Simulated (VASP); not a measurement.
# Th2TeN2 (I4/mmm) in VASP: a series of runs

Th2TeN2 is run at these levels: PBEsol; tasks: single point.

Program: VASP 6.6.1. These are calculated values, not measurements. Logs are shortened: lines on timing, memory, paths and dates and some standing lists are left out, and cuts for length are marked.

### Step 1. The cell of the first run

It takes space group I4/mmm (No. 139, tetragonal). Conventional cell: a = 4.035 Å, b = 4.035 Å, c = 12.725 Å, α = 90.00°, β = 90.00°, γ = 90.00°. Th (site symmetry 4mm) has 4 N at 2.32 Å within 3.1 Å. Te (site symmetry 4/mmm) has 10 Th at 3.51 to 4.32 Å and 8 N at 3.77 Å and 4 Te at 4.04 Å within 4.6 Å. N (site symmetry -4m2) has 4 Th at 2.32 Å and 4 N at 2.85 Å within 3.1 Å.

### Step 2. Single point, PBEsol

Input file INCAR:

```
ALGO = Normal ; EDIFF = 1E-6
ENCUT = 520 ; GGA = PS
ISIF = 2 ; ISMEAR = 0
LASPH = True ; LCHARG = False
LREAL = False ; LWAVE = False
NBANDS = 28 ; NELM = 80
PREC = Accurate ; SIGMA = 0.01
```

Input file KPOINTS:

```
k-points
0
Gamma
  10 10 10
```

Input file POSCAR:

```
Th2TeN2
1.0
   -2.0176773256      2.0176773256      6.3623191994
    2.0176773256     -2.0176773256      6.3623191994
    2.0176773256      2.0176773256     -6.3623191994
Th Te N
2 1 2
Direct
    0.3395903079      0.3395903079      0.0000000000
    0.6604096921      0.6604096921      0.0000000000
    0.0000000000      0.0000000000      0.0000000000
    0.2500000000      0.7500000000      0.5000000000
    0.7500000000      0.2500000000      0.5000000000
```

Potentials or basis: VASP PAW PBE potentials, release 64 (Th, Te, N).

Run with:

```
$ cat potpaw_PBE.64/Th/POTCAR potpaw_PBE.64/Te/POTCAR potpaw_PBE.64/N/POTCAR > POTCAR
$ mpirun -np 1 vasp_std > vasp.out
```

OUTCAR:

```text
EDIFF = 1E-6
   ENCUT = 520
   GGA = PS
   ISIF = 2
   ISMEAR = 0
   LASPH = True
   LREAL = False
   NELM = 80
   PREC = Accurate

 ion  position               nearest neighbor table
   1  0.340  0.340  0.000-   4 2.32   5 2.32   4 2.32   5 2.32   3 3.51   3 3.51   3 3.51   3 3.51
                             2 3.65   2 3.65   2 3.65   2 3.65
   2  0.660  0.660  0.000-   4 2.32   5 2.32   4 2.32   5 2.32   3 3.51   3 3.51   3 3.51   3 3.51
                             1 3.65   1 3.65   1 3.65   1 3.65
   3  0.000  0.000  0.000-   1 3.51   2 3.51   2 3.51   2 3.51   2 3.51   1 3.51   1 3.51   1 3.51

   4  0.250  0.750  0.500-   1 2.32   2 2.32   1 2.32   2 2.32
   5  0.750  0.250  0.500-   1 2.32   2 2.32   1 2.32   2 2.32

  LATTYP: Found a body centered tetragonal cell.
 ALAT       =     4.0353546512
 C/A-ratio  =     3.1532887438

  Lattice vectors:

 A1 = (  -2.0176773256,   2.0176773256,   6.3623191994)
 A2 = (   2.0176773256,  -2.0176773256,   6.3623191994)
 A3 = (   2.0176773256,   2.0176773256,  -6.3623191994)

Analysis of symmetry for initial positions (statically):
=====================================================================
 Subroutine PRICEL returns:
 Original cell was already a primitive cell.

 Routine SETGRP: Setting up the symmetry group for a
 body centered tetragonal supercell.

 Subroutine GETGRP returns: Found 16 space group operations
 (whereof 16 operations were pure point group operations)
 out of a pool of 16 trial point group operations.

The static configuration has the point symmetry D_4h.

Analysis of symmetry for dynamics (positions and initial velocities):
=====================================================================
 Subroutine PRICEL returns:
 Original cell was already a primitive cell.

 Routine SETGRP: Setting up the symmetry group for a
 body centered tetragonal supercell.

 Subroutine GETGRP returns: Found 16 space group operations
 (whereof 16 operations were pure point group operations)
 out of a pool of 16 trial point group operations.

The dynamic configuration has the point symmetry D_4h.

 Subroutine INISYM returns: Found 16 space group operations
 (whereof 16 operations are pure point group operations),
 and found     1 'primitive' translations

----------------------------------------------------------------------------------------

                                     Primitive cell

  volume of cell :     103.6046

  direct lattice vectors                    reciprocal lattice vectors
    -2.017677326  2.017677326  6.362319199     0.000000000  0.247809694  0.078587695
     2.017677326 -2.017677326  6.362319199     0.247809694  0.000000000  0.078587695
     2.017677326  2.017677326 -6.362319199     0.247809694  0.247809694  0.000000000

  length of vectors
     6.972886718  6.972886718  6.972886718     0.259972441  0.259972441  0.350455830

  position of ions in fractional coordinates (direct lattice)
     0.339590308  0.339590308  0.000000000
     0.660409692  0.660409692  0.000000000
     0.000000000  0.000000000  0.000000000
     0.250000000  0.750000000  0.500000000
     0.750000000  0.250000000  0.500000000

  ion indices of the primitive-cell ions
   primitive index   ion index
                 1           1
                 2           2
                 3           3
                 4           4
                 5           5

----------------------------------------------------------------------------------------

 KPOINTS: k-points

Automatic generation of k-mesh.
 Grid dimensions read from file:
 generate k-points for:   10   10   10

 Generating k-lattice:

  Cartesian coordinates                     Fractional coordinates (reciprocal lattice)
     0.000000000  0.024780969  0.007858769     0.100000000 -0.000000000  0.000000000
     0.024780969  0.000000000  0.007858769    -0.000000000  0.100000000  0.000000000
     0.024780969  0.024780969  0.000000000     0.000000000  0.000000000  0.100000000

  Length of vectors
     0.025997244  0.025997244  0.035045583

  Shift w.r.t. Gamma in fractional coordinates (k-lattice)
     0.000000000  0.000000000  0.000000000

 Subroutine IBZKPT returns following result:
 ===========================================

 Found    102 irreducible k-points:

 Following reciprocal coordinates:
            Coordinates               Weight
  0.000000  0.000000  0.000000      1.000000
  0.100000  0.000000 -0.000000      8.000000
  0.200000  0.000000 -0.000000      8.000000
  0.300000  0.000000 -0.000000      8.000000
  0.400000  0.000000 -0.000000      8.000000
  0.500000  0.000000 -0.000000      4.000000
[... 16 lines left out ...]
  0.300000  0.300000 -0.000000      8.000000
  0.400000  0.300000 -0.000000     16.000000
 [... further k-points ...]
   k-points           NKPTS =    102   k-points in BZ     NKDIM =    102   number of bands    NBANDS=     28
   number of dos      NEDOS =    301   number of ions     NIONS =      5
   total plane-waves  NPLWV = 157464
   dimension x,y,z NGX =    54 NGY =   54 NGZ =   54
   dimension x,y,z NGXF=   108 NGYF=  108 NGZF=  108
   ions per type =               2   1   2
   NGX,Y,Z   is equivalent  to a cutoff of  12.87, 12.87, 12.87 a.u.
   NGXF,Y,Z  is equivalent  to a cutoff of  25.75, 25.75, 25.75 a.u.
 SYSTEM =  unknown system
   PREC   = accura    normal or accurate (medium, high low for compatibility)
   ISTART =      0    job   : 0-new  1-cont  2-samecut
   ICHARG =      2    charge: 1-file 2-atom 10-const
   ISPIN  =      1    spin polarized calculation?
   LNONCOLLINEAR =      F non collinear calculations
   LSORBIT =      F    spin-orbit coupling
   LASPH  =      T    aspherical Exc in radial PAW
   ENCUT  =  520.0 eV  38.22 Ry    6.18 a.u.  12.96 12.96 12.96*2*pi/ulx,y,z
   NELM   =     80;   NELMIN=  2; NELMDL= -5     # of ELM steps
   EDIFF  = 0.1E-05   stopping-criterion for ELM
   LREAL  =      F    real-space projection
   EDIFFG = 0.1E-04   stopping-criterion for IOM
   NSW    =      0    number of steps for IOM
   IBRION =     -1    ionic relax: 0-MD 1-quasi-New 2-CG
   NFREE  =      0    steps in history (QN), initial steepest desc. (CG)
   ISIF   =      2    stress and relaxation
   ISYM   =      2    0-nonsym 1-usesym 2-fastsym
   POTIM  = 0.5000    time-step for ionic-motion
   TEBEG  =    0.0;   TEEND  =   0.0 temperature during run
   PSTRESS=    0.0 pullay stress
   NELECT =      40.0000    total number of electrons
   NUPDOWN=      -1.0000    fix difference up-down
   EMIN   =  10.00;   EMAX   =-10.00  energy-range for DOS
   EFERMI =   0.00;   METHOD = LEGACY
   ISMEAR =     0;   SIGMA  =   0.01  broadening in eV -4-tet -1-fermi 0-gaus
   EFERMI_NEDOS =   21; number of points for ismear=-14 and -15
   IALGO  =     38    algorithm
   IMIX   =      4    mixing-type and parameters
     AMIX     =   0.40;   BMIX     =  1.00
     AMIX_MAG =   1.60;   BMIX_MAG =  1.00
  volume/ion in A,a.u.               =      20.72       139.83
  Fermi-wavevector in a.u.,A,eV,Ry     =   1.192070  2.252686 19.334309  1.421032
  Thomas-Fermi vector in A             =   2.328117
   LORBIT       =      0    0 simple, 1 ext, 2 COOP (PROOUT), +10 PAW based schemes
   GGA     = PS    functional components
   LHFCALC =     F    Hartree Fock is set to
   AEXX    =    0.0000 exact exchange contribution
   IVDW    =     0    specifies the selected vdW correction
   LEPSILON=     F    determine dielectric tensor
   LRPA    =     F    only Hartree local field effects (RPA)
 non-spin polarized calculation
 Gauss-broadening in eV      SIGMA  =   0.01
  energy-cutoff  :      520.00
  volume of cell :      103.60
 maximum number of plane-waves:      2832
 NGX is ok and might be reduce to    54
   NGX = 25   NGY = 25   NGZ = 25

 number of electron      39.9999999 magnetization

 Free energy of the ion-electron system (eV)
  ---------------------------------------------------
  ext. energy  EPLUGINS =         0.00000000
  ---------------------------------------------------
  free energy    TOTEN  =       -46.28794412 eV

  energy without entropy =      -46.28794412  energy(sigma->0) =      -46.28794412

 E-fermi :   6.9614     XC(G=0): -10.9018

 val. band max:        6.7884317846   @ k =   0.0000   0.0000   0.0000
 cond. band min:       8.2271043499   @ k =   0.0000   0.0000   0.0000
 fundamental gap:      1.4386725654
 Fermi energy:         6.9614336953

 k-point     1 :       0.0000    0.0000    0.0000
  band No.  band energies     occupation
      1     -31.2940      2.00000
      2     -31.1224      2.00000
      3     -11.1415      2.00000
      4      -9.6986      2.00000
      5      -9.6986      2.00000
      6      -8.9964      2.00000
[... 20 lines left out ...]
     27      10.5754      0.00000
     28      10.7571      0.00000

 k-point     2 :       0.1000    0.0000   -0.0000
  band No.  band energies     occupation
      1     -31.2874      2.00000
      2     -31.1241      2.00000
      3     -11.1464      2.00000
      4      -9.8960      2.00000
      5      -9.6766      2.00000
      6      -9.0695      2.00000
[... 20 lines left out ...]
     27      10.4141      0.00000
     28      10.5348      0.00000

 k-point     3 :       0.2000    0.0000   -0.0000
  band No.  band energies     occupation
      1     -31.2690      2.00000
      2     -31.1298      2.00000
      3     -11.1723      2.00000
      4     -10.3145      2.00000
      5      -9.6138      2.00000
      6      -9.2412      2.00000
[... 20 lines left out ...]
     27      10.2424      0.00000
     28      10.4136      0.00000

 k-point     4 :       0.3000    0.0000   -0.0000
  band No.  band energies     occupation
      1     -31.2423      2.00000
      2     -31.1408      2.00000
      3     -11.2266      2.00000
      4     -10.7369      2.00000
      5      -9.5184      2.00000
      6      -9.3364      2.00000
[... 20 lines left out ...]
     27      10.2674      0.00000
     28      10.4635      0.00000

 k-point     5 :       0.4000    0.0000   -0.0000
  band No.  band energies     occupation
      1     -31.2121      2.00000
      2     -31.1582      2.00000
      3     -11.2692      2.00000
      4     -11.0544      2.00000
      5      -9.4033      2.00000
      6      -9.3187      2.00000
[... 20 lines left out ...]
     27      10.4478      0.00000
     28      10.7015      0.00000

 k-point     6 :       0.5000    0.0000   -0.0000
  band No.  band energies     occupation
      1     -31.1868      2.00000
      2     -31.1786      2.00000
      3     -11.2345      2.00000
      4     -11.2227      2.00000
      5      -9.2932      2.00000
      6      -9.2748      2.00000
[... 463 lines left out ...]
      5      -9.7871      2.00000
      6      -9.4934      2.00000
[... 20 lines left out ...]
     27      10.6228      0.00000
     28      10.7080      0.00000

 k-point    22 :      -0.2000    0.2000    0.0000
  band No.  band energies     occupation
      1     -31.2484      2.00000
      2     -31.1328      2.00000
      3     -11.2322      2.00000
      4     -10.5417      2.00000
      5      -9.8334      2.00000
      6      -9.4051      2.00000
[... 20 lines left out ...]
     27      10.7073      0.00000
     28      10.8021      0.00000

 k-point    23 :       0.3000    0.3000   -0.0000
  band No.  band energies     occupation
      1     -31.2022      2.00000
      2     -31.1473      2.00000
      3     -11.3367      2.00000
      4     -11.0742      2.00000
      5      -9.9218      2.00000
      6      -9.4443      2.00000
[... 20 lines left out ...]
     27      10.6629      0.00000
     28      10.6840      0.00000

 k-point    24 :       0.4000    0.3000   -0.0000
  band No.  band energies     occupation
      1     -31.1813      2.00000
      2     -31.1552      2.00000
      3     -11.3950      2.00000
      4     -11.2822      2.00000
      5      -9.8505      2.00000
      6      -9.4849      2.00000
[... 20 lines left out ...]
     27      10.6634      0.00000
     28      10.7259      0.00000

 [... further k-points ...]

------------------------ aborting loop because EDIFF is reached ----------------------------------------

  FORCE on cell =-STRESS in cart. coord.  units (eV):
  Direction    XX          YY          ZZ          XY          YZ          ZX
  --------------------------------------------------------------------------------------
  -------------------------------------------------------------------------------------
  Total        1.7941612      1.7941612      1.6646418      0.0000000     -0.0000000      0.0000000
  in kB       27.7455395     27.7455395     25.7426053      0.0000000     -0.0000000      0.0000000
  external PRESSURE =      27.0778947 kB  Pullay stress =       0.0000000 kB

 VOLUME and BASIS-vectors are now :
 -----------------------------------------------------------------------------
  energy-cutoff  :      520.00
  volume of cell :      103.60
      direct lattice vectors                 reciprocal lattice vectors
    -2.017677326  2.017677326  6.362319199     0.000000000  0.247809694  0.078587695
     2.017677326 -2.017677326  6.362319199     0.247809694  0.000000000  0.078587695
     2.017677326  2.017677326 -6.362319199     0.247809694  0.247809694  0.000000000

 POSITION                                       TOTAL-FORCE (eV/Angst)
 -----------------------------------------------------------------------------------
      0.00000      0.00000      4.32116         0.000000      0.000000      0.050123
      0.00000      0.00000      8.40347        -0.000000     -0.000000     -0.050123
      0.00000      0.00000      0.00000         0.000000      0.000000     -0.000000
      2.01768     -0.00000      3.18116         0.000000      0.000000     -0.000000
     -0.00000      2.01768      3.18116         0.000000      0.000000     -0.000000
 -----------------------------------------------------------------------------------
    total drift:                                0.000000      0.000000     -0.000000

  FREE ENERGIE OF THE ION-ELECTRON SYSTEM (eV)
  ---------------------------------------------------
  free  energy   TOTEN  =       -46.2879441191 eV

  energy  without entropy=      -46.2879441191  energy(sigma->0) =      -46.28794412
```

Wall time 9.8 min (1 thread of AMD EPYC 9R45 (Zen 5), shared host); peak memory 0.61 GiB.

Results:

- Free energy: -46.2879 eV
- Pressure: 2.7 GPa
- Largest force: 0.050 eV/Å
- Band gap on the k mesh: 1.44 eV

Forces on the atoms (eV/Å):
```
Th   0.000  0.000  0.050
Th   0.000  0.000 -0.050
Te   0.000  0.000  0.000
N    0.000  0.000  0.000
N    0.000  0.000  0.000
```

Stress tensor (GPa, compression positive):
```
2.77 0.00 0.00
0.00 2.77 0.00
0.00 0.00 2.57
```

Caveat: the PAW data sets were made with another functional, which shifts forces and pressure a little; spin-orbit coupling is left out, which moves the levels of the heavy elements.

### Step 3. Single point, PBEsol (22.36 Å³/atom)

This run uses another cell than the first one, of 22.36 Å³/atom.

Input file INCAR:

```
ALGO = Normal
EDIFF = 1E-7
ENCUT = 520
GGA = PS
ISIF = 2
ISMEAR = 0
LASPH = T
LCHARG = F
LREAL = F
LWAVE = F
NBANDS = 28
NELM = 80
PREC = Accurate
SIGMA = 0.02
```

KPOINTS is that of step 2.

Input file POSCAR:

```
Th2TeN2
1.0
   -2.0525336853      2.0525336853      6.6334361689
    2.0525336853     -2.0525336853      6.6334361689
    2.0525336853      2.0525336853     -6.6334361689
Th Te N
2 1 2
Direct
    0.3355027839      0.3355027839      0.0000000000
    0.6644972161      0.6644972161      0.0000000000
    0.0000000000      0.0000000000      0.0000000000
    0.2500000000      0.7500000000      0.5000000000
    0.7500000000      0.2500000000      0.5000000000
```

Potentials or basis: VASP PAW PBE potentials, release 64 (Th, Te, N).

Run with:

```
$ cat potpaw_PBE.64/Th/POTCAR potpaw_PBE.64/Te/POTCAR potpaw_PBE.64/N/POTCAR > POTCAR
$ mpirun -np 1 vasp_std > vasp.out
```

It took 12 min on 1 thread of AMD EPYC 9R45 (Zen 5), shared host; peak memory 0.63 GiB.

Results (log left out):

```
Free energy            : -46.2562 eV
Pressure               : -3.4 GPa
Largest force          : 0.043 eV/Å
Band gap on the k mesh : 1.60 eV
```

Forces in eV/Å, atoms in the order of the input:
```
Th   0.000  0.000  0.043
Th   0.000  0.000 -0.043
Te   0.000  0.000  0.000
N    0.000  0.000  0.000
N    0.000  0.000  0.000
```

Stress tensor (GPa, compression positive):
```
-3.32  0.00  0.00
 0.00 -3.32  0.00
 0.00  0.00 -3.48
```

Levels at points of the mesh, in eV from the valence-band top:
```tsv
k point	band 18	band 19	band 20	band 21	band 22	band 23
(0.00, 0.00, 0.00)	-0.84	0.00	0.00	1.60	2.55	2.57
(0.50, 0.00, 0.00)	-1.71	-1.50	-0.31	2.34	2.56	2.78
(0.50, 0.50, 0.00)	-1.23	-1.08	-1.07	1.82	2.41	2.55
(0.50, 0.50, 0.50)	-1.52	-0.36	-0.36	1.72	1.77	2.63
```

Caveat: the cell stands under tension; the PAW data sets were made with another functional, which shifts forces and pressure a little; spin-orbit coupling is left out, which moves the levels of the heavy elements. A k mesh can miss the band edges.
